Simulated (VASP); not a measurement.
# LiMg10 (P-62m) in VASP: single point with r2SCAN

Aim: the single point of LiMg10 with r2SCAN.

Everything below comes from runs of VASP 6.6.1. Logs are shortened: lines on timing, memory, paths and dates and some standing lists are left out, and cuts for length are marked.

## (1) The cell of the first run

Symmetry: P-62m, No. 189, hexagonal system. The conventional cell has a = 5.444 Å, b = 5.444 Å, c = 10.175 Å, α = 90.00°, β = 90.00°, γ = 120.00°. Within 4.1 Å of Li (site symmetry -62m) lie 12 Mg at 3.14 Å. Mg (site symmetry m) has 10 Mg at 3.10 to 3.17 Å and 1 Li at 3.14 Å within 4.1 Å. Within 4.1 Å of Mg (site symmetry -6) lie 3 Li at 3.14 Å and 9 Mg at 3.14 to 3.16 Å. Mg (site symmetry -6) has 9 Mg at 3.11 to 3.14 Å within 4.1 Å.

## (2) Single point, r2SCAN

The input, POSCAR:

```
LiMg10
1.0
    5.4443268731      0.0000000000      0.0000000000
   -2.7221634365      4.7149253786      0.0000000000
    0.0000000000      0.0000000000     10.1754753676
Li Mg
1 10
Direct
    0.0000000000      0.0000000000      0.2500000000
    0.0000000000      0.6715561212     -0.0031716610
    0.0000000000      0.6715561212      0.5031716610
    0.6715561212      0.0000000000      0.5031716610
    0.6715561212      0.0000000000     -0.0031716610
    0.3284438788      0.3284438788     -0.0031716610
    0.3284438788      0.3284438788      0.5031716610
    0.6666666667      0.3333333333      0.2500000000
    0.6666666667      0.3333333333      0.7500000000
    0.3333333333      0.6666666667      0.2500000000
    0.3333333333      0.6666666667      0.7500000000
```

The input, INCAR.step1:

```
SYSTEM = LiMg10
  PREC = Accurate
  ENCUT = 520
  ISMEAR = 0
  SIGMA = 0.1
  LREAL = .False.
  LASPH = .True.
  NELM = 80
  NBANDS = 22
  GGA = PE
  ALGO = Normal
  EDIFF = 1E-4
  LWAVE = .True.
  LCHARG = .False.
```

The input, INCAR.step2:

```
SYSTEM = LiMg10
  PREC = Accurate
  ENCUT = 520
  EDIFF = 1E-7
  ISMEAR = 0
  SIGMA = 0.1
  LREAL = .False.
  LASPH = .True.
  NELM = 80
  ALGO = Normal
  ISIF = 2
  LWAVE = .False.
  LCHARG = .False.
  METAGGA = R2SCAN
  LMIXTAU = .True.
  NBANDS = 22
  ISTART = 1
```

The input, KPOINTS:

```
Automatic mesh
0
Gamma
  6 6 4
  0 0 0
```

Potentials or basis: VASP PAW PBE potentials, release 64 (Li_sv, Mg).

Run with:

```
cat potpaw_PBE.64/Li_sv/POTCAR potpaw_PBE.64/Mg/POTCAR > POTCAR
cp INCAR.step1 INCAR
mpirun -np 1 vasp_std > vasp.out
cp INCAR.step2 INCAR
mpirun -np 1 vasp_std > vasp.out
```

OUTCAR:

```text
SYSTEM = LiMg10
   PREC = Accurate
   ENCUT = 520
   EDIFF = 1E-7
   ISMEAR = 0
   LREAL = .False.
   LASPH = .True.
   NELM = 80
   ISIF = 2
   METAGGA = R2SCAN
   ISTART = 1

 ion  position               nearest neighbor table
   1  0.000  0.000  0.250-
   2  0.000  0.672  0.997-   5 3.10   6 3.10  11 3.11   9 3.11  10 3.16   8 3.16   6 3.17   5 3.17
                             5 3.17   6 3.17
   3  0.000  0.672  0.503-   4 3.10   7 3.10  11 3.11   9 3.11  10 3.16   8 3.16   7 3.17   4 3.17
                             4 3.17   7 3.17
   4  0.672  0.000  0.503-   3 3.10   7 3.10   9 3.11  11 3.11   8 3.16  10 3.16   7 3.17   3 3.17
                             7 3.17   3 3.17
   5  0.672  0.000  0.997-   2 3.10   6 3.10   9 3.11  11 3.11   8 3.16  10 3.16   6 3.17   2 3.17
                             6 3.17   2 3.17
   6  0.328  0.328  0.997-   2 3.10   5 3.10  11 3.11   9 3.11  10 3.16   8 3.16   2 3.17   5 3.17
                             5 3.17   2 3.17
   7  0.328  0.328  0.503-   3 3.10   4 3.10  11 3.11   9 3.11  10 3.16   8 3.16   3 3.17   4 3.17
                             4 3.17   3 3.17
   8  0.667  0.333  0.250-  10 3.14  10 3.14  10 3.14   4 3.16   5 3.16   2 3.16   3 3.16   6 3.16
                             7 3.16
   9  0.667  0.333  0.750-   4 3.11   5 3.11   2 3.11   3 3.11   6 3.11   7 3.11  11 3.14  11 3.14
                            11 3.14
  10  0.333  0.667  0.250-   8 3.14   8 3.14   8 3.14   2 3.16   3 3.16   4 3.16   5 3.16   6 3.16
                             7 3.16
  11  0.333  0.667  0.750-   2 3.11   3 3.11   4 3.11   5 3.11   6 3.11   7 3.11   9 3.14   9 3.14
                             9 3.14

  LATTYP: Found a hexagonal cell.
 ALAT       =     5.4443268731
 C/A-ratio  =     1.8690052241

  Lattice vectors:

 A1 = (   5.4443268731,   0.0000000000,   0.0000000000)
 A2 = (  -2.7221634365,   4.7149253786,   0.0000000000)
 A3 = (   0.0000000000,   0.0000000000,  10.1754753676)

Analysis of symmetry for initial positions (statically):
=====================================================================
 Subroutine PRICEL returns:
 Original cell was already a primitive cell.

 Routine SETGRP: Setting up the symmetry group for a
 hexagonal supercell.

 Subroutine GETGRP returns: Found 12 space group operations
 (whereof  6 operations were pure point group operations)
 out of a pool of 24 trial point group operations.

The static configuration has the point symmetry C_3v.
 The point group associated with its full space group is D_3h.

Analysis of symmetry for dynamics (positions and initial velocities):
=====================================================================
 Subroutine PRICEL returns:
 Original cell was already a primitive cell.

 Routine SETGRP: Setting up the symmetry group for a
 hexagonal supercell.

 Subroutine GETGRP returns: Found 12 space group operations
 (whereof  6 operations were pure point group operations)
 out of a pool of 24 trial point group operations.

The dynamic configuration has the point symmetry C_3v.
 The point group associated with its full space group is D_3h.

 Subroutine INISYM returns: Found 12 space group operations
 (whereof  6 operations are pure point group operations),
 and found     1 'primitive' translations

----------------------------------------------------------------------------------------

                                     Primitive cell

  volume of cell :     261.2003

  direct lattice vectors                    reciprocal lattice vectors
     5.444326873  0.000000000  0.000000000     0.183677436  0.106046217  0.000000000
    -2.722163436  4.714925379  0.000000000     0.000000000  0.212092434  0.000000000
     0.000000000  0.000000000 10.175475368     0.000000000  0.000000000  0.098275507

  length of vectors
     5.444326873  5.444326873 10.175475368     0.212092434  0.212092434  0.098275507

  position of ions in fractional coordinates (direct lattice)
     0.000000000  0.000000000  0.250000000
     1.000000000  0.671556121  0.996828339
     1.000000000  0.671556121  0.503171661
     0.671556121  0.000000000  0.503171661
     0.671556121  0.000000000  0.996828339
     0.328443879  0.328443879  0.996828339
     0.328443879  0.328443879  0.503171661
     0.666666667  0.333333333  0.250000000
     0.666666667  0.333333333  0.750000000
     0.333333333  0.666666667  0.250000000
     0.333333333  0.666666667  0.750000000

  ion indices of the primitive-cell ions
   primitive index   ion index
                 1           1
                 2           2
                 3           3
                 4           4
                 5           5
                 6           6
                 7           7
                 8           8
                 9           9
                10          10
                11          11

----------------------------------------------------------------------------------------

 KPOINTS: Automatic mesh

Automatic generation of k-mesh.
 Grid dimensions read from file:
 generate k-points for:    6    6    4

 Generating k-lattice:

  Cartesian coordinates                     Fractional coordinates (reciprocal lattice)
     0.030612906  0.017674370  0.000000000     0.166666667  0.000000000  0.000000000
     0.000000000  0.035348739  0.000000000     0.000000000  0.166666667  0.000000000
     0.000000000  0.000000000  0.024568877     0.000000000  0.000000000  0.250000000

  Length of vectors
     0.035348739  0.035348739  0.024568877

  Shift w.r.t. Gamma in fractional coordinates (k-lattice)
     0.000000000  0.000000000  0.000000000

 Subroutine IBZKPT returns following result:
 ===========================================

 Found     21 irreducible k-points:

 Following reciprocal coordinates:
            Coordinates               Weight
  0.000000  0.000000  0.000000      1.000000
  0.166667 -0.000000  0.000000      6.000000
  0.333333 -0.000000  0.000000      6.000000
  0.500000 -0.000000  0.000000      3.000000
  0.166667  0.166667  0.000000      6.000000
  0.333333  0.166667  0.000000     12.000000
[... 13 lines left out ...]
  0.333333  0.166667  0.500000     12.000000
  0.333333  0.333333  0.500000      2.000000
   k-points           NKPTS =     21   k-points in BZ     NKDIM =     21   number of bands    NBANDS=     22
   number of dos      NEDOS =    301   number of ions     NIONS =     11
   total plane-waves  NPLWV = 128000
   dimension x,y,z NGX =    40 NGY =   40 NGZ =   80
   dimension x,y,z NGXF=    80 NGYF=   80 NGZF=  160
   ions per type =               1  10
   NGX,Y,Z   is equivalent  to a cutoff of  12.21, 12.21, 13.07 a.u.
   NGXF,Y,Z  is equivalent  to a cutoff of  24.43, 24.43, 26.14 a.u.
 SYSTEM =  LiMg10
   PREC   = accura    normal or accurate (medium, high low for compatibility)
   ISTART =      1    job   : 0-new  1-cont  2-samecut
   ICHARG =      0    charge: 1-file 2-atom 10-const
   ISPIN  =      1    spin polarized calculation?
   LNONCOLLINEAR =      F non collinear calculations
   LSORBIT =      F    spin-orbit coupling
   LASPH  =      T    aspherical Exc in radial PAW
   ENCUT  =  520.0 eV  38.22 Ry    6.18 a.u.  10.12 10.12 18.92*2*pi/ulx,y,z
   NELM   =     80;   NELMIN=  2; NELMDL=  0     # of ELM steps
   EDIFF  = 0.1E-06   stopping-criterion for ELM
   LREAL  =      F    real-space projection
   EDIFFG = 0.1E-05   stopping-criterion for IOM
   NSW    =      0    number of steps for IOM
   IBRION =     -1    ionic relax: 0-MD 1-quasi-New 2-CG
   NFREE  =      0    steps in history (QN), initial steepest desc. (CG)
   ISIF   =      2    stress and relaxation
   ISYM   =      2    0-nonsym 1-usesym 2-fastsym
   POTIM  = 0.5000    time-step for ionic-motion
   TEBEG  =    0.0;   TEEND  =   0.0 temperature during run
   PSTRESS=    0.0 pullay stress
   NELECT =      23.0000    total number of electrons
   NUPDOWN=      -1.0000    fix difference up-down
   EMIN   =  10.00;   EMAX   =-10.00  energy-range for DOS
   EFERMI =   0.00;   METHOD = LEGACY
   ISMEAR =     0;   SIGMA  =   0.10  broadening in eV -4-tet -1-fermi 0-gaus
   EFERMI_NEDOS =   21; number of points for ismear=-14 and -15
   IALGO  =     38    algorithm
   IMIX   =      4    mixing-type and parameters
     AMIX     =   0.40;   BMIX     =  1.00
     AMIX_MAG =   1.60;   BMIX_MAG =  1.00
  volume/ion in A,a.u.               =      23.75       160.24
  Fermi-wavevector in a.u.,A,eV,Ry     =   0.728327  1.376338  7.217343  0.530460
  Thomas-Fermi vector in A             =   1.819772
   LORBIT       =      0    0 simple, 1 ext, 2 COOP (PROOUT), +10 PAW based schemes
   METAGGA = R2SCAN    functional components
   LHFCALC =     F    Hartree Fock is set to
   AEXX    =    0.0000 exact exchange contribution
   IVDW    =     0    specifies the selected vdW correction
   LEPSILON=     F    determine dielectric tensor
   LRPA    =     F    only Hartree local field effects (RPA)
 non-spin polarized calculation
 Gauss-broadening in eV      SIGMA  =   0.10
  energy-cutoff  :      520.00
  volume of cell :      261.20
 maximum number of plane-waves:      7086
   NGX = 21   NGY = 21   NGZ = 37

 number of electron      23.0000006 magnetization

 Free energy of the ion-electron system (eV)
  ---------------------------------------------------
  ext. energy  EPLUGINS =         0.00000000
  ---------------------------------------------------
  free energy    TOTEN  =       -43.02991316 eV

  energy without entropy =      -43.00019851  energy(sigma->0) =      -43.01505584

 E-fermi :   2.1449     XC(G=0):  -8.7070

 val. band max:        2.1395616999   @ k =   0.5000  -0.0000   0.0000
 cond. band min:       2.1557851478   @ k =   0.0000   0.0000   0.5000
 fundamental gap:      0.0162234478
 Fermi energy:         2.1449032500

 k-point     1 :       0.0000    0.0000    0.0000
  band No.  band energies     occupation
      1     -45.9049      2.00000
      2      -4.8046      2.00000
      3      -3.6164      2.00000
      4      -2.8834      2.00000
      5       0.7568      2.00000
      6       1.6172      2.00000
[... 14 lines left out ...]
     21       4.3792      0.00000
     22       4.6271      0.00000

 k-point     2 :       0.1667   -0.0000    0.0000
  band No.  band energies     occupation
      1     -45.9049      2.00000
      2      -4.6113      2.00000
      3      -3.4194      2.00000
      4      -2.7017      2.00000
      5      -0.0422      2.00000
      6       0.9030      2.00000
[... 14 lines left out ...]
     21       5.3252      0.00000
     22       5.5160      0.00000

 k-point     3 :       0.3333   -0.0000    0.0000
  band No.  band energies     occupation
      1     -45.9049      2.00000
      2      -4.0401      2.00000
      3      -2.8327      2.00000
      4      -2.1716      2.00000
      5      -1.6821      2.00000
      6      -0.5137      2.00000
[... 14 lines left out ...]
     21       6.2089      0.00000
     22       6.2411      0.00000
[... 401 lines left out ...]
 k-point    20 :       0.3333    0.1667    0.5000
  band No.  band energies     occupation
      1     -45.9049      2.00000
      2      -3.1865      2.00000
      3      -3.0481      2.00000
      4      -1.9731      2.00000
      5      -1.8298      2.00000
      6      -0.7473      2.00000
[... 14 lines left out ...]
     21       5.8390      0.00000
     22       6.8606      0.00000

 k-point    21 :       0.3333    0.3333    0.5000
  band No.  band energies     occupation
      1     -45.9049      2.00000
      2      -2.4132      2.00000
      3      -2.4132      2.00000
      4      -2.2696      2.00000
      5      -2.2696      2.00000
      6      -1.6179      2.00000
[... 14 lines left out ...]
     21       6.5008      0.00000
     22       6.7537      0.00000

------------------------ aborting loop because EDIFF is reached ----------------------------------------

  FORCE on cell =-STRESS in cart. coord.  units (eV):
  Direction    XX          YY          ZZ          XY          YZ          ZX
  --------------------------------------------------------------------------------------
  -------------------------------------------------------------------------------------
  Total       -0.3658350     -0.3658350     -0.4765973     -0.0000000      0.0000000     -0.0000000
  in kB       -2.2439961     -2.2439961     -2.9234013     -0.0000000      0.0000000     -0.0000000
  external PRESSURE =      -2.4704645 kB  Pullay stress =       0.0000000 kB

 VOLUME and BASIS-vectors are now :
 -----------------------------------------------------------------------------
  energy-cutoff  :      520.00
  volume of cell :      261.20
      direct lattice vectors                 reciprocal lattice vectors
     5.444326873  0.000000000  0.000000000     0.183677436  0.106046217  0.000000000
    -2.722163436  4.714925379  0.000000000     0.000000000  0.212092434  0.000000000
     0.000000000  0.000000000 10.175475368     0.000000000  0.000000000  0.098275507

 POSITION                                       TOTAL-FORCE (eV/Angst)
 -----------------------------------------------------------------------------------
      0.00000      0.00000      2.54387         0.000000      0.000000     -0.000000
     -1.82809      3.16634     10.14320         0.001988     -0.003443     -0.006259
     -1.82809      3.16634      5.12001         0.001988     -0.003443      0.006259
      3.65617      0.00000      5.12001        -0.003976      0.000000      0.006259
      3.65617      0.00000     10.14320        -0.003976      0.000000     -0.006259
      0.89408      1.54859     10.14320         0.001988      0.003443     -0.006259
      0.89408      1.54859      5.12001         0.001988      0.003443      0.006259
      2.72216      1.57164      2.54387         0.000000      0.000000     -0.000000
      2.72216      1.57164      7.63161         0.000000      0.000000     -0.000000
     -0.00000      3.14328      2.54387         0.000000     -0.000000     -0.000000
     -0.00000      3.14328      7.63161         0.000000      0.000000     -0.000000
 -----------------------------------------------------------------------------------
    total drift:                                0.000023      0.000040      0.000000

  FREE ENERGIE OF THE ION-ELECTRON SYSTEM (eV)
  ---------------------------------------------------
  free  energy   TOTEN  =       -43.0299131589 eV

  energy  without entropy=      -43.0001985130  energy(sigma->0) =      -43.01505584
```

It took 8.2 min on 1 thread of Intel Xeon Platinum 8488C (Sapphire Rapids), shared host; peak memory 0.44 GiB.

Results:

| Quantity | Value |
| --- | --- |
| Free energy | -43.0299 eV |
| Largest force | 0.007 eV/Å |

Forces on the atoms (eV/Å):
```
Li   0.000  0.000  0.000
Mg   0.002 -0.003 -0.006
Mg   0.002 -0.003  0.006
Mg  -0.004  0.000  0.006
Mg  -0.004  0.000 -0.006
Mg   0.002  0.003 -0.006
Mg   0.002  0.003  0.006
Mg   0.000  0.000  0.000
Mg   0.000  0.000  0.000
Mg   0.000  0.000  0.000
Mg   0.000  0.000  0.000
```

Caveat: the cutoff is under 1.25 times the usual one of these potentials, so pressure, stress and relaxed cells hold a basis-set (Pulay) error; the PAW data sets were made with another functional, which shifts forces and pressure a little.
